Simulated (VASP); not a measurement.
# CaZn5 (P6/mmm) in VASP: single point with PBEsol

Aim: the single point of CaZn5 with PBEsol.

Everything below comes from runs of VASP 6.6.1. Logs are shortened: lines on timing, memory, paths and dates and some standing lists are left out, and cuts for length are marked.

## Step 1: The cell of the first run

Symmetry: P6/mmm, No. 191, hexagonal system. The conventional cell has a = 5.471 Å, b = 5.471 Å, c = 4.387 Å, α = 90.00°, β = 90.00°, γ = 120.00°. Ca (site symmetry 6/mmm) has 18 Zn at 3.16 to 3.51 Å within 4.2 Å. Within 3.6 Å of Zn (site symmetry mmm) lie 8 Zn at 2.70 to 2.74 Å and 4 Ca at 3.51 Å. Within 3.6 Å of Zn (site symmetry -6m2) lie 9 Zn at 2.70 to 3.16 Å and 3 Ca at 3.16 Å.

## Step 2: Single point, PBEsol (strained)

The input, INCAR:

```
SYSTEM = CaZn5
  PREC = Accurate
  ENCUT = 520
  EDIFF = 1E-6
  ISMEAR = 0
  SIGMA = 0.1
  LREAL = .FALSE.
  LASPH = .TRUE.
  NELM = 60
  ALGO = Fast
  ISIF = 2
  LWAVE = .FALSE.
  LCHARG = .TRUE.
  GGA = PS
  LELF = .TRUE.
  LVHAR = .TRUE.
  NBANDS = 44
```

The input, KPOINTS:

```
regular mesh
0
G
  9 9 8
  0 0 0
```

The input, POSCAR:

```
CaZn5
1.0
    5.4710564823      0.0000000000      0.0000000000
   -2.7355282411      4.7380738992      0.0000000000
    0.0000000000      0.0000000000      4.3870204732
Ca Zn
1 5
Direct
    0.0000000000      0.0000000000      0.0000000000
    0.5000000000      0.0000000000      0.5000000000
    0.5000000000      0.5000000000      0.5000000000
    0.0000000000      0.5000000000      0.5000000000
    0.3333333333      0.6666666667      0.0000000000
    0.6666666667      0.3333333333      0.0000000000
```

Potentials or basis: VASP PAW PBE potentials, release 64 (Ca_sv, Zn).

The run is started by

```
cat potpaw_PBE.64/Ca_sv/POTCAR potpaw_PBE.64/Zn/POTCAR > POTCAR
mpirun -np 1 vasp_std > vasp.out
```

OUTCAR:

```text
SYSTEM = CaZn5
   PREC = Accurate
   ENCUT = 520
   EDIFF = 1E-6
   ISMEAR = 0
   LREAL = .FALSE.
   LASPH = .TRUE.
   NELM = 60
   ISIF = 2
   GGA = PS

 ion  position               nearest neighbor table
   1  0.000  0.000  0.000-
   2  0.500  0.000  0.500-   5 2.70   6 2.70   5 2.70   6 2.70   3 2.74   3 2.74   4 2.74   4 2.74

   3  0.500  0.500  0.500-   5 2.70   6 2.70   5 2.70   6 2.70   2 2.74   2 2.74   4 2.74   4 2.74

   4  0.000  0.500  0.500-   5 2.70   6 2.70   5 2.70   6 2.70   3 2.74   3 2.74   2 2.74   2 2.74

   5  0.333  0.667  0.000-   2 2.70   2 2.70   4 2.70   4 2.70   3 2.70   3 2.70
   6  0.667  0.333  0.000-   2 2.70   2 2.70   4 2.70   4 2.70   3 2.70   3 2.70

  LATTYP: Found a hexagonal cell.
 ALAT       =     5.4710564823
 C/A-ratio  =     0.8018598396

  Lattice vectors:

 A1 = (   5.4710564823,   0.0000000000,   0.0000000000)
 A2 = (  -2.7355282411,   4.7380738992,   0.0000000000)
 A3 = (   0.0000000000,   0.0000000000,   4.3870204732)

Analysis of symmetry for initial positions (statically):
=====================================================================
 Subroutine PRICEL returns:
 Original cell was already a primitive cell.

 Routine SETGRP: Setting up the symmetry group for a
 hexagonal supercell.

 Subroutine GETGRP returns: Found 24 space group operations
 (whereof 24 operations were pure point group operations)
 out of a pool of 24 trial point group operations.

The static configuration has the point symmetry D_6h.

Analysis of symmetry for dynamics (positions and initial velocities):
=====================================================================
 Subroutine PRICEL returns:
 Original cell was already a primitive cell.

 Routine SETGRP: Setting up the symmetry group for a
 hexagonal supercell.

 Subroutine GETGRP returns: Found 24 space group operations
 (whereof 24 operations were pure point group operations)
 out of a pool of 24 trial point group operations.

The dynamic configuration has the point symmetry D_6h.

 Subroutine INISYM returns: Found 24 space group operations
 (whereof 24 operations are pure point group operations),
 and found     1 'primitive' translations

[... 102 lines left out ...]
   EDIFF  = 0.1E-05   stopping-criterion for ELM
   LREAL  =      F    real-space projection
   EDIFFG = 0.1E-04   stopping-criterion for IOM
   NSW    =      0    number of steps for IOM
   IBRION =     -1    ionic relax: 0-MD 1-quasi-New 2-CG
   NFREE  =      0    steps in history (QN), initial steepest desc. (CG)
   ISIF   =      2    stress and relaxation
   ISYM   =      2    0-nonsym 1-usesym 2-fastsym
   POTIM  = 0.5000    time-step for ionic-motion
   TEBEG  =    0.0;   TEEND  =   0.0 temperature during run
   PSTRESS=    0.0 pullay stress
   NELECT =      70.0000    total number of electrons
   NUPDOWN=      -1.0000    fix difference up-down
   EMIN   =  10.00;   EMAX   =-10.00  energy-range for DOS
   EFERMI =   0.00;   METHOD = LEGACY
   ISMEAR =     0;   SIGMA  =   0.10  broadening in eV -4-tet -1-fermi 0-gaus
   EFERMI_NEDOS =   21; number of points for ismear=-14 and -15
   IALGO  =     68    algorithm
   IMIX   =      4    mixing-type and parameters
     AMIX     =   0.40;   BMIX     =  1.00
     AMIX_MAG =   1.60;   BMIX_MAG =  1.00
  volume/ion in A,a.u.               =      18.95       127.91
  Fermi-wavevector in a.u.,A,eV,Ry     =   1.392601  2.631634 26.386278  1.939337
  Thomas-Fermi vector in A             =   2.516328
   LORBIT       =      0    0 simple, 1 ext, 2 COOP (PROOUT), +10 PAW based schemes
   GGA     = PS    functional components
   LHFCALC =     F    Hartree Fock is set to
   AEXX    =    0.0000 exact exchange contribution
   IVDW    =     0    specifies the selected vdW correction
   LEPSILON=     F    determine dielectric tensor
   LRPA    =     F    only Hartree local field effects (RPA)
 non-spin polarized calculation
 RMM-DIIS sequential band-by-band and
 Gauss-broadening in eV      SIGMA  =   0.10
  energy-cutoff  :      520.00
  volume of cell :      113.72
 maximum number of plane-waves:      3096
 NGX is ok and might be reduce to    42
   NGX = 21   NGY = 21   NGZ = 17

 number of electron      69.9999935 magnetization

 Free energy of the ion-electron system (eV)
  ---------------------------------------------------
  ext. energy  EPLUGINS =         0.00000000
  ---------------------------------------------------
  free energy    TOTEN  =       -11.14947932 eV

  energy without entropy =      -11.13203584  energy(sigma->0) =      -11.14075758

 E-fermi :   2.3541     XC(G=0): -10.5710

 val. band max:        2.3512239270   @ k =   0.2222   0.1111   0.0000
 cond. band min:       2.3620969850   @ k =   0.2222   0.0000   0.0000
 fundamental gap:      0.0108730581
 Fermi energy:         2.3540792924

 k-point     1 :       0.0000    0.0000    0.0000
  band No.  band energies     occupation
      1     -38.6409      2.00000
      2     -19.7484      2.00000
      3     -19.7484      2.00000
      4     -19.7161      2.00000
      5      -6.7664      2.00000
      6      -5.5076      2.00000
[... 1117 lines left out ...]
     43       6.6961      0.00000
     44       7.1270      0.00000

 [... further k-points ...]

------------------------ aborting loop because EDIFF is reached ----------------------------------------

  FORCE on cell =-STRESS in cart. coord.  units (eV):
  Direction    XX          YY          ZZ          XY          YZ          ZX
  --------------------------------------------------------------------------------------
  -------------------------------------------------------------------------------------
  Total       -4.0283021     -4.0283021     -5.8798032     -0.0000000      0.0000000      0.0000000
  in kB      -56.7531445    -56.7531445    -82.8382061     -0.0000000      0.0000000      0.0000000
  external PRESSURE =     -65.4481650 kB  Pullay stress =       0.0000000 kB

 VOLUME and BASIS-vectors are now :
 -----------------------------------------------------------------------------
  energy-cutoff  :      520.00
  volume of cell :      113.72
      direct lattice vectors                 reciprocal lattice vectors
     5.471056482  0.000000000  0.000000000     0.182780054  0.105528113  0.000000000
    -2.735528241  4.738073899  0.000000000     0.000000000  0.211056227  0.000000000
     0.000000000  0.000000000  4.387020473     0.000000000  0.000000000  0.227945141

 POSITION                                       TOTAL-FORCE (eV/Angst)
 -----------------------------------------------------------------------------------
      0.00000      0.00000      0.00000        -0.000000      0.000000      0.000000
      2.73553      0.00000      2.19351        -0.000000      0.000000      0.000000
      1.36776      2.36904      2.19351        -0.000000      0.000000      0.000000
     -1.36776      2.36904      2.19351        -0.000000      0.000000      0.000000
     -0.00000      3.15872      0.00000         0.000000     -0.000000      0.000000
      2.73553      1.57936      0.00000        -0.000000      0.000000      0.000000
 -----------------------------------------------------------------------------------
    total drift:                               -0.000000      0.000000      0.000000

  FREE ENERGIE OF THE ION-ELECTRON SYSTEM (eV)
  ---------------------------------------------------
  free  energy   TOTEN  =       -11.1494793234 eV

  energy  without entropy=      -11.1320358393  energy(sigma->0) =      -11.14075758
```

Wall time 3.6 min (1 thread of Intel Xeon 6975P-C (Granite Rapids), shared host); peak memory 0.4 GiB.

What came out:

| Quantity | Value |
| --- | --- |
| Free energy | -11.1495 eV |
| Pressure | -6.5 GPa |
| Band gap on the k mesh | zero (bands 35 and 36 overlap by 1.91 eV) |

Levels at points of the mesh, in eV from the Fermi level:
| k point | band 33 | band 34 | band 35 | band 36 | band 37 | band 38 |
| --- | --- | --- | --- | --- | --- | --- |
| (0.00, 0.00, 0.00) | -2.14 | -1.18 | -0.30 | -0.30 | -0.17 | 2.63 |
| (0.00, 0.00, 0.50) | -0.98 | -0.98 | -0.06 | 0.01 | 0.01 | 0.48 |

Caveat: the cell differs from its parent crystal (strained); the cell stands under tension; the PAW data sets were made with another functional, which shifts forces and pressure a little.
